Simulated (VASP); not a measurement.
# BaZrO3: pressure against volume scale, fitted and tested on a withheld row

System: BaZrO3, 1 Ba, 1 Zr and 3 O in the cell, space group Pm-3m. It takes the structure of a Materials Project entry for BaRuO3 (space group 221 there), with some of its atoms replaced by other elements, volume scaled by an estimate. From the study “BaZrO3: structure and properties in VASP”.

Method: optPBE-vdW; plane waves and PAW (Ba_sv, Zr_sv, O) (VASP 6.6.1). Settings shared by all rows: PAW datasets (Ba_sv, Zr_sv, O), PAW release PBE 64, 5×5×5 k-mesh, ENCUT 520 eV, ISMEAR -1, SIGMA 0.05 eV. Semilocal functionals usually underestimate gaps. All values are for a static lattice at zero temperature.

Results; the value marked ? is withheld:

| volume scale | pressure (GPa) |
| --- | --- |
| 0.94 | 10.59 |
| 0.96 | 6.64 |
| 0.98 | 3.10 |
| 1 | -0.07 |
| 1.02 | -2.92 |
| 1.04 | ? |
| 1.06 | -7.76 |

**Question.** What pressure should the row at volume scale = 1.04 hold? Fit a suitable law to the other rows.

**Law.** The bulk modulus is B = −dP/d ln V, and it changes with volume, so the pressure is fitted as a parabola in u = ln(V/1). In symbols, P = c0 + c1 u + c2 u², with pressure in GPa.

**Fit.** Least squares on 6 rows gives c0 = -0.077602, c1 = -151.302 and c2 = 336.717.

| volume scale | u | computed | fit | computed − fit |
| --- | --- | --- | --- | --- |
| 0.94 | -0.061875 | 10.59 | 10.573 | 0.017 |
| 0.96 | -0.040822 | 6.64 | 6.660 | -0.020 |
| 0.98 | -0.020203 | 3.10 | 3.117 | -0.017 |
| 1 | 0 | -0.07 | -0.078 | 0.008 |
| 1.02 | 0.019803 | -2.92 | -2.942 | 0.022 |
| 1.06 | 0.058269 | -7.76 | -7.751 | -0.009 |

At V = 1, where u = 0, the slope gives B = −dP/d ln V = 151 GPa. The fit crosses zero pressure at u = -5.1e-4, V = 0.9995.

**Prediction.** At volume scale = 1.04, u = 0.039221, so the law predicts -5.494 GPa. The computed value is -5.47 GPa, 0.024 above the prediction (0.4 % of it). The row lies between fitted rows, so this is an interpolation. The miss is 1.5 times the rms residual of the fit, 0.016.

Wall times in the study that this comes from, which may hold more runs than are used here (VASP, SCF, optPBE-vdW, BaZrO3, 5 atoms, k-mesh 5×5×5, cutoff 520 eV): 7 runs, 36 to 46 s each, on 2 MPI ranks of Intel Xeon 6975P-C (Granite Rapids), shared host.

[Hosts, paths, dates, database ids (printed as entryN), source tags and the programs' standing remarks are cut or masked in the printed files.]

[A measured line is paired with the nearest computed mode of its activity, which favours agreement.]

[In band tables of VASP the shares of atoms and orbitals are scaled to a sum of 1 inside the atoms' spheres.]
